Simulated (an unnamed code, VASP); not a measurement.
**SrFe2As2 in two plane-wave programs**

One calculation is typed for both programs; each brings its own data sets and cutoff. How far apart do they land? The cell is taken from a series of VASP runs on this material, whose earlier steps may have relaxed, scaled or displaced it; both programs get it as it stands.

Main program and level: unnamed code; plane waves, with VASP 6.6.1 beside it; single point at r2SCAN, single point at PBEsol and single point at PBEsol, spin-orbit coupling.

## 1. The structure

Symmetry: Fmmm, No. 69, orthorhombic system. The conventional cell has a = 5.518 Å, b = 5.578 Å, c = 12.296 Å, α = 90.00°, β = 90.00°, γ = 90.00°. Sr has 8 As at 3.24 to 3.27 Å nearest. As has 4 Fe at 2.39 Å and 4 Sr at 3.24 to 3.27 Å nearest. Nearest to Fe lie 4 As at 2.39 Å. Farther neighbours are not listed.

As a file:

```cif
data_structure
_symmetry_space_group_name_H-M 'P 1'
_symmetry_Int_Tables_number 1
_cell_length_a 6.7513
_cell_length_b 6.7388
_cell_length_c 3.9230
_cell_angle_alpha 73.269
_cell_angle_beta 72.919
_cell_angle_gamma 33.812
_cell_volume 94.62
loop_
_atom_site_label
_atom_site_type_symbol
_atom_site_fract_x
_atom_site_fract_y
_atom_site_fract_z
_atom_site_occupancy
Sr1 Sr 0.00000 0.00000 0.00000 1
As2 As 0.63880 0.63880 0.36120 1
As3 As 0.36120 0.36120 0.63880 1
Fe4 Fe 0.25000 0.25000 0.25000 1
Fe5 Fe 0.75000 0.75000 0.75000 1
```

## 2. VASP: single point, r2SCAN

With cell and atoms fixed, the geometry can't cause a difference; cores, projectors, grids and the points listed under the comparison can.

Lines of VASP's logs that name or quote its potential files are left out.

INCAR

```
SYSTEM = SrFe2As2
PREC = Accurate
ENCUT = 400
EDIFF = 1E-07
NELM = 200
ISMEAR = 1
SIGMA = 0.15
LREAL = .FALSE.
ALGO = Normal
METAGGA = R2SCAN
LASPH = .TRUE.
NBANDS = 26
ISPIN = 2
MAGMOM = 0 0 0 3.6 -3.6
LMAXMIX = 4
LORBIT = 11
LWAVE = .FALSE.
LCHARG = .FALSE.
KPAR = 8
```

POSCAR

```
SrFe2As2
1.0
    0.0000000000      2.7891500000      6.1482500000
    2.7587500000      0.0000000000      6.1482500000
    2.7587500000      2.7891500000      0.0000000000
Sr As Fe
1 2 2
Direct
    0.0000000000      0.0000000000      0.0000000000
    0.6388000000      0.6388000000      0.3612000000
    0.3612000000      0.3612000000      0.6388000000
    0.2500000000      0.2500000000      0.2500000000
    0.7500000000      0.7500000000      0.7500000000
```

KPOINTS

```
Automatic mesh
0
Gamma
8 8 8
0 0 0
```

Potentials, in the order of the species: Sr_sv, As and Fe (PBE family, release 64).

Command:

```sh
$ mpirun -np 8 vasp_std
```

Numbers of over 12 decimals in the logs are rounded to 6 here.

Log:

```text
[banner, memory and clock lines left out]
running    8 mpi-ranks, on    1 nodes
 distrk:  each k-point on    1 cores,    8 groups
 distr:  one band on    1 cores,    1 groups

 POSCAR found type information on POSCAR SrAsFe
 POSCAR found :  3 types and       5 ions
|                                                                             |
|           W    W    AA    RRRRR   N    N  II  N    N   GGGG   !!!           |
|           W    W   A  A   R    R  NN   N  II  NN   N  G    G  !!!           |
|           W    W  A    A  R    R  N N  N  II  N N  N  G       !!!           |
|           W WW W  AAAAAA  RRRRR   N  N N  II  N  N N  G  GGG   !            |
|           WW  WW  A    A  R   R   N   NN  II  N   NN  G    G                |
|           W    W  A    A  R    R  N    N  II  N    N   GGGG   !!!           |
|                                                                             |
|     For optimal performance we recommend to set                             |
|       NCORE = 2 up to number-of-cores-per-socket                            |
|     NCORE specifies how many cores store one orbital (NPAR=cpu/NCORE).      |
|     This setting can greatly improve the performance of VASP for DFT.       |
|     The default, NCORE=1 might be grossly inefficient on modern             |
|     multi-core architectures or massively parallel machines. Do your        |
|     Unfortunately you need to use the default for GW and RPA                |
|     calculations (for HF NCORE is supported but not extensively tested      |
|     yet).                                                                   |
|                                                                             |

|                                                                             |
|               ----> ADVICE to this user running VASP <----                  |
|                                                                             |
|     You enforced a specific xc type in the INCAR file but a different       |
|     [... a line on the potential file left out ...]
|     I HOPE YOU KNOW WHAT YOU ARE DOING!                                     |
|                                                                             |

 LDA part: xc-table for (None), standard interpolation
 POSCAR, INCAR and KPOINTS ok, starting setup
 FFT: planning ... GRIDC
 FFT: planning ... GRID_SOFT
 FFT: planning ... GRID
 WAVECAR not read
 entering main loop
       N       E                     dE             d eps       ncg     rms          rms(c)
DAV:   1     0.202474182966E+03    0.20247E+03   -0.13589E+04  9880   0.118E+03
DAV:   2    -0.634214045380E+02   -0.26590E+03   -0.25570E+03  9884   0.313E+02
DAV:   3    -0.853126134024E+02   -0.21891E+02   -0.21270E+02 13024   0.974E+01
DAV:   4    -0.865788170982E+02   -0.12662E+01   -0.12509E+01 17200   0.217E+01
DAV:   5    -0.866194446272E+02   -0.40628E-01   -0.40538E-01 14282   0.318E+00    0.279E+01
DAV:   6    -0.940139685880E+02   -0.73945E+01   -0.15514E+02 13818   0.154E+02    0.547E+01
DAV:   7    -0.749515890840E+02    0.19062E+02   -0.68626E+01 13136   0.112E+02    0.722E+00
DAV:   8    -0.760193040431E+02   -0.10677E+01   -0.63093E+00 12874   0.141E+01    0.507E+00
DAV:   9    -0.759377969213E+02    0.81507E-01   -0.88540E-01 14490   0.819E+00    0.343E+00
DAV:  10    -0.759418075213E+02   -0.40106E-02   -0.21160E-01 15864   0.362E+00    0.204E+00
DAV:  11    -0.759409385359E+02    0.86899E-03   -0.26525E-02 13384   0.133E+00    0.137E+00
DAV:  12    -0.759393752206E+02    0.15633E-02   -0.50927E-02 15404   0.182E+00    0.400E-01
DAV:  13    -0.759402619091E+02   -0.88669E-03   -0.79964E-03 12940   0.589E-01    0.250E-01
DAV:  14    -0.759415308271E+02   -0.12689E-02   -0.37571E-03 15286   0.349E-01    0.236E-01
[...]
DAV:  44    -0.759379523150E+02   -0.13088E-05   -0.37565E-07  5490   0.328E-03    0.367E-04
DAV:  45    -0.759379507203E+02    0.15947E-05   -0.45925E-08  5406   0.138E-03    0.147E-04
DAV:  46    -0.759379500101E+02    0.71022E-06   -0.70589E-09  5352   0.807E-04    0.766E-05
DAV:  47    -0.759379498786E+02    0.13150E-06   -0.28371E-09  5342   0.404E-04    0.620E-05
DAV:  48    -0.759379499879E+02   -0.10930E-06   -0.60292E-09  5322   0.488E-04    0.837E-05
DAV:  49    -0.759379502046E+02   -0.21672E-06   -0.24891E-08  5312   0.775E-04    0.152E-04
DAV:  50    -0.759379496480E+02    0.55658E-06   -0.22503E-09  5290   0.564E-04    0.159E-04
DAV:  51    -0.759379496606E+02   -0.12606E-07   -0.13541E-09  5280   0.312E-04
   1 F= -.75937950E+02 E0= -.75936308E+02  d E =-.492562E-02  mag=     0.0000
```

Hardware: 8 MPI ranks of Intel Xeon 6975P-C (Granite Rapids), shared host.

OUTCAR, selected parts (step 2):

```text
ion  position               nearest neighbor table
   1  0.000  0.000  0.000-   2 3.24   2 3.24   3 3.24   3 3.24   3 3.27   2 3.27   2 3.27   3 3.27
                             4 3.65   5 3.65   5 3.65   4 3.65   5 3.65   4 3.65   5 3.65   4 3.65
   2  0.639  0.639  0.361-   4 2.39   4 2.39   5 2.39   5 2.39   1 3.24   1 3.24   1 3.27   1 3.27

  LATTYP: Found a face centered orthorhombic cell.
 ALAT       =     5.5175000000
 B/A-ratio  =     1.0110194835
 C/A-ratio  =     2.2286361577

 Subroutine GETGRP returns: Found  8 space group operations
 (whereof  8 operations were pure point group operations)

The static configuration has the point symmetry D_2h.

 Found     95 irreducible k-points:

   k-points           NKPTS =     95   k-points in BZ     NKDIM =     95   number of bands    NBANDS=     26

   dimension x,y,z NGX =    48 NGY =   48 NGZ =   28
   dimension x,y,z NGXF=    96 NGYF=   96 NGZF=   56

   ENCUT  =  400.0 eV  29.40 Ry    5.42 a.u.  11.01 10.99  6.40*2*pi/ulx,y,z

   NELECT =      36.0000    total number of electrons

 k-points in reciprocal lattice and weights: Automatic mesh
   0.00000000  0.00000000  0.00000000       0.002
   0.12500000  0.00000000  0.00000000       0.016
   0.25000000  0.00000000  0.00000000       0.016
   0.37500000 -0.00000000  0.00000000       0.016
   0.50000000  0.00000000  0.00000000       0.008
   0.12500000  0.12500000  0.00000000       0.004
   0.25000000  0.12500000  0.00000000       0.016
   0.37500000  0.12500000  0.00000000       0.016
   0.50000000  0.12500000  0.00000000       0.016
[...]
-0.12500000  0.37500000  0.50000000       0.004
   0.00000000  0.50000000  0.50000000       0.002

 average (electrostatic) potential at core
       1 -41.0317       2 -53.6703       3 -53.6703       4 -49.4001       5 -49.4001

 E-fermi :   5.4082

 spin component 1
 k-point     1 :       0.0000    0.0000    0.0000
  band No.  band energies     occupation
    ...
     14       2.4789      1.00000
     15       4.5600      1.00000
     16       4.6356      1.00000
     17       4.6445      1.00000
     18       5.2869      0.99234
     19       6.1902     -0.00000
     20       6.2145     -0.00000
     21       7.5653     -0.00000
     22       7.6237     -0.00000
     23       7.9352     -0.00000
    ...

 k-point     2 :       0.1250    0.0000    0.0000
  band No.  band energies     occupation
    ...
     14       2.5388      1.00000
     15       4.0834      1.00000
     16       4.5605      1.00000
     17       4.5859      1.00000
     18       5.3505      0.80058
     19       6.1046     -0.00000
     20       6.2527     -0.00000
     21       7.3854     -0.00000
     22       7.4391     -0.00000
     23       7.8535     -0.00000
    ...

 k-point     3 :       0.2500    0.0000    0.0000
  band No.  band energies     occupation
    ...
     14       2.7540      1.00000
     15       3.4473      1.00000
     16       4.3461      1.00000
     17       4.3758      1.00000
     18       5.3866      0.62048
     19       5.8797     -0.00004
     20       6.3880     -0.00000
     21       7.0634     -0.00000
     22       7.3522     -0.00000
     23       8.0872     -0.00000
    ...

 k-point     4 :       0.3750   -0.0000    0.0000
  band No.  band energies     occupation
    ...
     14       3.0343      1.00000
     15       3.0760      1.00000
     16       4.0817      1.00000
     17       4.1815      1.00000
     18       5.2853      0.99489
     19       5.8603     -0.00009
     20       6.4304     -0.00000
     21       6.8740     -0.00000
     22       7.0819     -0.00000
     23       8.3581     -0.00000
    ...

 k-point     5 :       0.5000    0.0000    0.0000
  band No.  band energies     occupation
    ...
     14       2.9111      1.00000
     15       3.1875      1.00000
     16       3.9338      1.00000
     17       4.1341      1.00000
     18       5.2351      1.03462
     19       5.8972     -0.00002
     20       6.3693     -0.00000
     21       6.5857     -0.00000
     22       7.2853     -0.00000
     23       8.1976     -0.00000
    ...

 k-point     6 :       0.1250    0.1250    0.0000
  band No.  band energies     occupation
    ...
     14       2.5160      1.00000
     15       4.5095      1.00000
     16       4.6479      1.00000
     17       4.6587      1.00000
     18       5.1941      1.03072
     19       6.2108     -0.00000
     20       6.3348     -0.00000
     21       7.3927     -0.00000
     22       7.5712     -0.00000
     23       7.6411     -0.00000
    ...

  Total        1.7137857      1.3703399      0.7976843      0.0000000      0.0000000      0.0000000
  in kB       29.0202645     23.2045500     13.5075292      0.0000000      0.0000000      0.0000000
  external PRESSURE =      21.9107813 kB  Pullay stress =       0.0000000 kB

  energy-cutoff  :      400.00
  volume of cell :       94.62
      direct lattice vectors                 reciprocal lattice vectors
     0.000000000  2.789150000  6.148250000    -0.181241504  0.179266085  0.081323954
     2.758750000  0.000000000  6.148250000     0.181241504 -0.179266085  0.081323954
     2.758750000  2.789150000  0.000000000     0.181241504  0.179266085 -0.081323954

 POSITION                                       TOTAL-FORCE (eV/Angst)
 -----------------------------------------------------------------------------------
      0.00000      0.00000      0.00000         0.000000      0.000000     -0.000000
      2.75875      2.78915      7.85500         0.000000      0.000000      0.263465
      2.75875      2.78915      4.44150         0.000000      0.000000     -0.263465
      1.37938      1.39457      3.07412         0.000000      0.000000     -0.000000
      4.13813      4.18372      9.22237         0.000000     -0.000000      0.000000
 -----------------------------------------------------------------------------------
    total drift:                                0.000000     -0.000000      0.000000

  FREE ENERGIE OF THE ION-ELECTRON SYSTEM (eV)
  ---------------------------------------------------
  free  energy   TOTEN  =       -75.9379496606 eV

  energy  without entropy=      -75.9330240437  energy(sigma->0) =      -75.93630779

 total charge
# of ion       s       p       d       tot
------------------------------------------
    1        2.007   5.859   0.219   8.084
    2        1.205   1.667   0.062   2.934
    3        1.205   1.667   0.062   2.934
    4        0.403   0.499   6.271   7.172
    5        0.403   0.499   6.271   7.172
--------------------------------------------------
tot          5.222  10.191  12.885  28.297

 magnetization (x)
# of ion       s       p       d       tot
------------------------------------------
    1        0.000   0.000   0.000   0.000
    2        0.000   0.000   0.000   0.000
    3        0.000   0.000   0.000   0.000
    4        0.041   0.061   2.525   2.627
    5       -0.041  -0.061  -2.525  -2.627
--------------------------------------------------
tot          0.000   0.000  -0.000  -0.000

[... 4 further parts left out ...]
```

The run ends at a pressure of 2.19 GPa, with forces up to 0.26 eV/Å.

[end of part 1 of 3]

[Lines on the potential files, build, host, timing and source positions are cut from VASP's logs without a mark.]

[Logs are printed without paths, hosts, clocks, repeated set-up lines and the standing remarks that a program may print on its own settings, such as how far it seeks lower states.]

[Hosts, paths, dates, database ids (printed as entryN), source tags and the programs' standing remarks are cut or masked in the printed files.]
